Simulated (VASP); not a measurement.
# How SCF solver and SCF threshold change a VASP run on LaCo3CuNi, part 4 of 5

How sensitive are energy, pressure and forces of LaCo3CuNi to the SCF solver and SCF threshold? The series runs use PBE, on a cell relaxed with PBE. The cell is invented: it takes the structure of a Materials Project entry for LaCuNi4 (space group 187 there), with some of its atoms replaced by other elements, volume scaled by an estimate. It may not be a known or stable phase.

VASP 6.6.1; PBE, spin-polarised from a ferromagnetic start; plane waves and PAW (La, Cu, Ni, Co); invented cell.

Still holding for the runs below: The magnetic state follows from one typed start and may not be the lowest. The k-mesh is coarse for a metal.

So far. Step 7 (SCF solver: ALGO = All): Against the first of the series the energy stays within 0.01 meV an atom; the pressure moves by -0.02 GPa, after 46 cycles in 63 s. Step 9 (SCF solver: AMIX = 0.1, BMIX = 0.01): Against the first of the series the energy stays within 0.01 meV an atom; the pressure moves by -0.21 GPa, after 23 cycles in 38 s. The relaxed cell has a = 4.984, c = 4.079 Å (conventional setting).

## Step 10: SCF solver: AMIX = 0.8

Input file INCAR:

```
SYSTEM = LaCo3CuNi
PREC = Accurate
ENCUT = 400
EDIFF = 1E-06
NELM = 100
ISMEAR = -1
SIGMA = 0.05
LREAL = .FALSE.
ALGO = Normal
GGA = PE
ISPIN = 2
MAGMOM = 0 0.6 1 2 2 2
LMAXMIX = 6
LORBIT = 11
LWAVE = .FALSE.
LCHARG = .FALSE.
KPAR = 2
ISIF = 2
AMIX = 0.8
```

Input file POSCAR:

```
LaCo3CuNi
1.0
    4.9842140932     -0.0000000023      0.0000000000
   -2.4921065505      4.3164554147      0.0000000000
    0.0000000000      0.0000000000      4.0789452858
La Cu Ni Co
1 1 1 3
Direct
    0.6666666700      0.3333333300      0.0000000000
    0.0000000000      0.0000000000      0.0000000000
    0.3333333300      0.6666666700      0.0000000000
    0.6636453550      0.8318226725      0.5000000000
    0.1681773275      0.8318226725      0.5000000000
    0.1681773275      0.3363546450      0.5000000000
```

Input file KPOINTS:

```
Automatic mesh
0
Gamma
5 5 5
0 0 0
```

PAW data sets: La, Cu, Ni and Co (PBE family, release 64).

On the command line:

```sh
$ mpirun -np 2 vasp_std
```

The log of the run:

```text
[... set-up lines as in an earlier step ...]
 entering main loop
       N       E                     dE             d eps       ncg     rms          rms(c)
[... 5 cycles as in an earlier step ...]
DAV:   6    -0.148997765541E+03   -0.10379E+03   -0.11517E+03  4106   0.555E+02    0.135E+02
DAV:   7    -0.566454709814E+02    0.92352E+02   -0.37921E+02  3804   0.280E+02    0.329E+01
DAV:   8    -0.359504217959E+02    0.20695E+02   -0.10146E+02  2986   0.135E+02    0.116E+01
DAV:   9    -0.370175619577E+02   -0.10671E+01   -0.19898E+01  4010   0.430E+01    0.829E+00
[...]
DAV:  23    -0.357014894540E+02    0.83603E-05   -0.18046E-05  4113   0.443E-02    0.396E-02
DAV:  24    -0.357014880147E+02    0.14393E-05   -0.62620E-06  3216   0.288E-02    0.287E-02
DAV:  25    -0.357014873499E+02    0.66480E-06   -0.13760E-06  1902   0.129E-02
   1 F= -.35701487E+02 E0= -.35672534E+02  d E =-.579065E-01  mag=     3.8832
```

Run time: 44 s. Hardware: 2 MPI ranks of Intel Xeon 6975P-C (Granite Rapids), shared host; peak memory 0.51 GiB; 86 s of CPU time.

OUTCAR, selected parts (step 10):

```text
  Total        0.1795698      0.1795698      0.1501209      0.0000000      0.0000000     -0.0000000
  in kB        3.2784766      3.2784757      2.7408167      0.0000004      0.0000000     -0.0000000
  external PRESSURE =       3.0992563 kB  Pullay stress =       0.0000000 kB

 POSITION                                       TOTAL-FORCE (eV/Angst)
 -----------------------------------------------------------------------------------
      2.49211      1.43882      0.00000        -0.000000      0.000000     -0.000000
      0.00000      0.00000      0.00000        -0.000000     -0.000000     -0.000000
      0.00000      2.87764      0.00000        -0.000000      0.000000     -0.000000
      1.23476      3.59053      2.03947         0.003446      0.001989     -0.000000
     -1.23476      3.59053      2.03947        -0.003446      0.001989     -0.000000
      0.00000      1.45186      2.03947        -0.000000     -0.003979      0.000000
 -----------------------------------------------------------------------------------
    total drift:                               -0.000020      0.000013      0.000000

  FREE ENERGIE OF THE ION-ELECTRON SYSTEM (eV)
  ---------------------------------------------------
  free  energy   TOTEN  =       -35.7014873499 eV

  energy  without entropy=      -35.6435808290  energy(sigma->0) =      -35.67253409

 magnetization (x)
# of ion       s       p       d       f       tot
--------------------------------------------------
    1       -0.007  -0.017  -0.135  -0.027  -0.186
    2       -0.012  -0.040   0.043   0.000  -0.009
    3       -0.014  -0.046   0.334   0.000   0.273
    4       -0.004  -0.025   1.406   0.000   1.378
    5       -0.004  -0.025   1.406   0.000   1.378
    6       -0.004  -0.025   1.406   0.000   1.378
--------------------------------------------------
tot         -0.045  -0.177   4.460  -0.027   4.211

[... 2 parts as in an earlier step ...]

[... 1 further part left out ...]
[key lines of the parts left out:]
E-fermi :   9.1289
```

Against the first of the series the energy stays within 0.01 meV an atom; the pressure moves by +0.28 GPa, after 25 cycles in 44 s.

## Step 11: The SCF solver series as a table

This step: convergence of PBE results with the solver; plane waves and PAW; invented cell (VASP 6.6.1).

Derived from the runs above.

Differences are taken from the run with ALGO = Normal. Results of the series, by row:

```tsv
setting	status	energy less the reference (meV/atom)	pressure (GPa)	largest force difference (meV/Å)	moment (μB)	SCF cycles	wall time (s)
ALGO = Normal	converged	0	0.03439	0	3.884	21	36
ALGO = Fast	converged	0.005427	0.4056	1.34	3.895	79	118
ALGO = VeryFast	not_converged	-	-	-	2.044	-	180
ALGO = All	converged	5.00e-4	0.01003	0.368	3.884	46	63
ALGO = Damped	not_converged	-	-	-	0.3845	-	91
AMIX = 0.1, BMIX = 0.01	converged	1.12e-4	-0.1759	0.031	3.884	23	38
AMIX = 0.8	converged	-0.001267	0.3099	0.161	3.882	25	44
IMIX = 1, AMIX = 0.2	not_converged	-	-	-	1.401	-	144
```

## Step 12: SCF threshold: EDIFF = 0.01

This step: PBE, spin-polarised from a ferromagnetic start; plane waves and PAW (La, Cu, Ni, Co); invented cell (VASP 6.6.1).

EDIFF stops the electronic loop; forces need it tighter than energies do.

Changes to INCAR since step 10:

```diff
@@ -3,3 +3,3 @@
 ENCUT = 400
-EDIFF = 1E-06
+EDIFF = 0.01
 NELM = 100
@@ -18,2 +18 @@
 ISIF = 2
-AMIX = 0.8
```

POSCAR is that of step 10.

KPOINTS is that of step 10.

On the command line:

```sh
$ mpirun -np 2 vasp_std
```

The log of the run:

```text
[... set-up lines as in an earlier step ...]
 entering main loop
       N       E                     dE             d eps       ncg     rms          rms(c)
[... 12 cycles as in an earlier step ...]
DAV:  13    -0.357016847506E+02    0.96670E-02   -0.71828E-02  3560   0.281E+00
   1 F= -.35701685E+02 E0= -.35672792E+02  d E =-.577859E-01  mag=     3.8678
```

The job ended after 22 s (2 MPI ranks; peak memory 0.5 GiB; 42 s of CPU time).

From OUTCAR (step 12):

```text
   NELECT =      59.0000    total number of electrons

 E-fermi :   9.1481

 spin component 1
 k-point     1 :       0.0000    0.0000    0.0000
  band No.  band energies     occupation
    ...
     26       8.0019      1.00000
     27       8.0079      1.00000
     28       8.4715      1.00000
     29       8.4715      1.00000
     30       8.9701      0.97234
     31       9.2781      0.06919
     32      10.2806      0.00000
     33      10.2981      0.00000
     34      10.2981      0.00000
     35      11.0750      0.00000
    ...

 k-point     2 :       0.2000    0.0000    0.0000
  band No.  band energies     occupation
    ...
     27       7.9559      1.00000
     28       8.0402      1.00000
     29       8.4826      1.00000
     30       8.5432      0.99999
     31       8.5880      0.99999
     32      10.3029      0.00000
     33      10.4263      0.00000
     34      10.4935      0.00000
     35      11.4620      0.00000
     36      11.6671      0.00000
    ...

  Total       -1.1874434     -1.1874431     -0.5900749     -0.0000001      0.0000000     -0.0000000
  in kB      -21.6796202    -21.6796141    -10.7732289     -0.0000025      0.0000000     -0.0000000
  external PRESSURE =     -18.0441544 kB  Pullay stress =       0.0000000 kB

 POSITION                                       TOTAL-FORCE (eV/Angst)
 -----------------------------------------------------------------------------------
      2.49211      1.43882      0.00000         0.000000      0.000000      0.000000
      0.00000      0.00000      0.00000         0.000000      0.000000      0.000000
      0.00000      2.87764      0.00000         0.000000      0.000000      0.000000
      1.23476      3.59053      2.03947        -0.003745     -0.002162      0.000000
     -1.23476      3.59053      2.03947         0.003745     -0.002162      0.000000
      0.00000      1.45186      2.03947         0.000000      0.004325     -0.000000
 -----------------------------------------------------------------------------------
    total drift:                               -0.000030      0.000018      0.000000

  FREE ENERGIE OF THE ION-ELECTRON SYSTEM (eV)
  ---------------------------------------------------
  free  energy   TOTEN  =       -35.7016847506 eV

  energy  without entropy=      -35.6438988488  energy(sigma->0) =      -35.67279180

 magnetization (x)
# of ion       s       p       d       f       tot
--------------------------------------------------
    1       -0.008  -0.016  -0.134  -0.028  -0.186
    2       -0.012  -0.039   0.043   0.000  -0.009
    3       -0.014  -0.046   0.323   0.000   0.262
    4       -0.004  -0.025   1.409   0.000   1.380
    5       -0.004  -0.025   1.409   0.000   1.380
    6       -0.004  -0.025   1.409   0.000   1.380
--------------------------------------------------
tot         -0.046  -0.176   4.459  -0.028   4.209

[... 8 parts as in an earlier step ...]

[... 14 further parts left out ...]
```

Numbers from this step:

| Property | Result |
| --- | --- |
| SCF cycles | 13 |
| Fermi energy | 9.148 eV |
| pressure | -1.804 GPa |
| moment of the cell, from the last line of the log | 3.868 μB |

The series starts at -5.9455 eV an atom and -1.80 GPa, after 13 cycles in 22 s.

## Step 13: SCF threshold: EDIFF = 0.001

Changes to INCAR since step 12:

```diff
@@ -3,3 +3,3 @@
 ENCUT = 400
-EDIFF = 0.01
+EDIFF = 0.001
 NELM = 100
```

POSCAR is that of step 12.

KPOINTS is that of step 12.

On the command line:

```sh
$ mpirun -np 2 vasp_std
```

The log of the run:

```text
[... set-up lines as in an earlier step ...]
 entering main loop
       N       E                     dE             d eps       ncg     rms          rms(c)
[... 13 cycles as in an earlier step ...]
DAV:  14    -0.357017224131E+02    0.84701E-03   -0.12389E-02  3201   0.205E+00    0.335E-01
DAV:  15    -0.357012990084E+02    0.42340E-03   -0.46382E-03  2664   0.120E+00
   1 F= -.35701299E+02 E0= -.35672322E+02  d E =-.579539E-01  mag=     3.8786
```

It took 24 s on 2 MPI ranks; peak memory 0.49 GiB; 47 s of CPU time.

From OUTCAR (step 13):

```text
  Total        0.2541191      0.2541190      0.3168624      0.0000000     -0.0000000      0.0000000
  in kB        4.6395518      4.6395505      5.7850818      0.0000005     -0.0000000      0.0000000
  external PRESSURE =       5.0213947 kB  Pullay stress =       0.0000000 kB

 POSITION                                       TOTAL-FORCE (eV/Angst)
 -----------------------------------------------------------------------------------
      2.49211      1.43882      0.00000        -0.000000      0.000000      0.000000
      0.00000      0.00000      0.00000        -0.000000      0.000000      0.000000
      0.00000      2.87764      0.00000        -0.000000      0.000000      0.000000
      1.23476      3.59053      2.03947         0.000694      0.000400     -0.000000
     -1.23476      3.59053      2.03947        -0.000694      0.000400     -0.000000
      0.00000      1.45186      2.03947        -0.000000     -0.000801      0.000000
 -----------------------------------------------------------------------------------
    total drift:                               -0.000021      0.000014      0.000000

  FREE ENERGIE OF THE ION-ELECTRON SYSTEM (eV)
  ---------------------------------------------------
  free  energy   TOTEN  =       -35.7012990084 eV

  energy  without entropy=      -35.6433450794  energy(sigma->0) =      -35.67232204

 magnetization (x)
# of ion       s       p       d       f       tot
--------------------------------------------------
    1       -0.007  -0.017  -0.136  -0.027  -0.187
    2       -0.012  -0.040   0.043   0.000  -0.008
    3       -0.014  -0.046   0.332   0.000   0.271
    4       -0.004  -0.025   1.408   0.000   1.379
    5       -0.004  -0.025   1.408   0.000   1.379
    6       -0.004  -0.025   1.408   0.000   1.379
--------------------------------------------------
tot         -0.045  -0.177   4.463  -0.027   4.213

[... 2 parts as in an earlier step ...]

[... 1 further part left out ...]
[key lines of the parts left out:]
E-fermi :   9.1289
```

Against the run before the energy moves by +0.08 meV an atom and the pressure by +2.31 GPa, after 15 cycles in 24 s.

## Step 14: SCF threshold: EDIFF = 1E-04

Changes to INCAR since step 13:

```diff
@@ -3,3 +3,3 @@
 ENCUT = 400
-EDIFF = 0.001
+EDIFF = 1E-04
 NELM = 100
```

POSCAR is that of step 13.

KPOINTS is that of step 13.

On the command line:

```sh
$ mpirun -np 2 vasp_std
```

The log of the run:

```text
[... set-up lines as in an earlier step ...]
 entering main loop
       N       E                     dE             d eps       ncg     rms          rms(c)
[... 15 cycles as in an earlier step ...]
DAV:  16    -0.357014893046E+02   -0.12091E-03   -0.16104E-03  3615   0.515E-01    0.113E-01
DAV:  17    -0.357015329774E+02   -0.43673E-04   -0.41059E-04  2377   0.315E-01
   1 F= -.35701533E+02 E0= -.35672595E+02  d E =-.578765E-01  mag=     3.8817
```

The job ended after 27 s (2 MPI ranks; peak memory 0.5 GiB).

From OUTCAR (step 14):

```text
  Total        0.4265706      0.4265705      0.3736769      0.0000000      0.0000000     -0.0000000
  in kB        7.7880677      7.7880655      6.8223658      0.0000009      0.0000000     -0.0000000
  external PRESSURE =       7.4661663 kB  Pullay stress =       0.0000000 kB

 POSITION                                       TOTAL-FORCE (eV/Angst)
 -----------------------------------------------------------------------------------
      2.49211      1.43882      0.00000         0.000000     -0.000000      0.000000
      0.00000      0.00000      0.00000         0.000000     -0.000000      0.000000
      0.00000      2.87764      0.00000         0.000000     -0.000000      0.000000
      1.23476      3.59053      2.03947         0.004698      0.002712     -0.000000
     -1.23476      3.59053      2.03947        -0.004698      0.002712     -0.000000
      0.00000      1.45186      2.03947        -0.000000     -0.005424      0.000000
 -----------------------------------------------------------------------------------
    total drift:                               -0.000020      0.000013      0.000000

  FREE ENERGIE OF THE ION-ELECTRON SYSTEM (eV)
  ---------------------------------------------------
  free  energy   TOTEN  =       -35.7015329774 eV

  energy  without entropy=      -35.6436564787  energy(sigma->0) =      -35.67259473

 magnetization (x)
# of ion       s       p       d       f       tot
--------------------------------------------------
    1       -0.007  -0.017  -0.135  -0.027  -0.185
    2       -0.012  -0.040   0.043   0.000  -0.009
    3       -0.014  -0.046   0.333   0.000   0.273
    4       -0.004  -0.025   1.405   0.000   1.377
    5       -0.004  -0.025   1.405   0.000   1.377
    6       -0.004  -0.025   1.405   0.000   1.377
--------------------------------------------------
tot         -0.045  -0.177   4.457  -0.027   4.209

[... 2 parts as in an earlier step ...]

[... 1 further part left out ...]
[key lines of the parts left out:]
E-fermi :   9.1286
```

Against the run before the energy moves by -0.05 meV an atom and the pressure by +0.24 GPa, after 17 cycles in 27 s.

## Step 15: SCF threshold: EDIFF = 1E-05

Changes to INCAR since step 14:

```diff
@@ -3,3 +3,3 @@
 ENCUT = 400
-EDIFF = 1E-04
+EDIFF = 1E-05
 NELM = 100
```

POSCAR is that of step 14.

KPOINTS is that of step 14.

On the command line:

```sh
$ mpirun -np 2 vasp_std
```

The log of the run:

```text
[... set-up lines as in an earlier step ...]
 entering main loop
       N       E                     dE             d eps       ncg     rms          rms(c)
[... 17 cycles as in an earlier step ...]
DAV:  18    -0.357014953474E+02    0.49177E-04   -0.12374E-04  3871   0.179E-01    0.281E-02
DAV:  19    -0.357014890053E+02    0.63422E-05   -0.28529E-05  2377   0.480E-02
   1 F= -.35701489E+02 E0= -.35672534E+02  d E =-.579103E-01  mag=     3.8837
```

Run time: 33 s. Hardware: 2 MPI ranks; peak memory 0.49 GiB; 65 s of CPU time.

Parts of OUTCAR (step 15):

```text
  Total        0.0653692      0.0653692      0.0277602      0.0000000     -0.0000000      0.0000000
  in kB        1.1934709      1.1934706      0.5068283      0.0000001     -0.0000000      0.0000000
  external PRESSURE =       0.9645899 kB  Pullay stress =       0.0000000 kB

 POSITION                                       TOTAL-FORCE (eV/Angst)
 -----------------------------------------------------------------------------------
      2.49211      1.43882      0.00000        -0.000000     -0.000000     -0.000000
      0.00000      0.00000      0.00000        -0.000000      0.000000     -0.000000
      0.00000      2.87764      0.00000        -0.000000      0.000000     -0.000000
      1.23476      3.59053      2.03947         0.003710      0.002142     -0.000000
     -1.23476      3.59053      2.03947        -0.003710      0.002142     -0.000000
      0.00000      1.45186      2.03947        -0.000000     -0.004283      0.000000
 -----------------------------------------------------------------------------------
    total drift:                               -0.000020      0.000013      0.000000

  FREE ENERGIE OF THE ION-ELECTRON SYSTEM (eV)
  ---------------------------------------------------
  free  energy   TOTEN  =       -35.7014890053 eV

  energy  without entropy=      -35.6435786568  energy(sigma->0) =      -35.67253383

 magnetization (x)
# of ion       s       p       d       f       tot
--------------------------------------------------
    1       -0.007  -0.017  -0.135  -0.027  -0.186
    2       -0.012  -0.040   0.043   0.000  -0.009
    3       -0.014  -0.046   0.334   0.000   0.273
    4       -0.004  -0.025   1.406   0.000   1.378
    5       -0.004  -0.025   1.406   0.000   1.378
    6       -0.004  -0.025   1.406   0.000   1.378
--------------------------------------------------
tot         -0.045  -0.177   4.460  -0.027   4.212

[... 2 parts as in an earlier step ...]

[... 1 further part left out ...]
[key lines of the parts left out:]
E-fermi :   9.1293
```

Against the run before the energy moves by +0.01 meV an atom and the pressure by -0.65 GPa, after 19 cycles in 33 s.

## Step 16: SCF threshold: EDIFF = 1E-06

Changes to INCAR since step 15:

```diff
@@ -3,3 +3,3 @@
 ENCUT = 400
-EDIFF = 1E-05
+EDIFF = 1E-06
 NELM = 100
```

POSCAR is that of step 15.

KPOINTS is that of step 15.

On the command line:

```sh
$ mpirun -np 2 vasp_std
```

The log of the run:

```text
[... set-up lines as in an earlier step ...]
 entering main loop
       N       E                     dE             d eps       ncg     rms          rms(c)
[... 21 cycles as in an earlier step ...]
   1 F= -.35701487E+02 E0= -.35672526E+02  d E =-.579210E-01  mag=     3.8840
```

Wall time 36 s (2 MPI ranks); peak memory 0.51 GiB.

[end of part 4 of 5]

[Lines on the potential files, build, host, timing and source positions are cut from VASP's logs without a mark.]

[Logs are printed without paths, hosts, clocks, repeated set-up lines and the standing remarks that a program may print on its own settings, such as how far it seeks lower states.]

[Hosts, paths, dates, database ids (printed as entryN), source tags and the programs' standing remarks are cut or masked in the printed files.]

[A measured line is paired with the nearest computed mode of its activity, which favours agreement.]

[In band tables of VASP the shares of atoms and orbitals are scaled to a sum of 1 inside the atoms' spheres.]
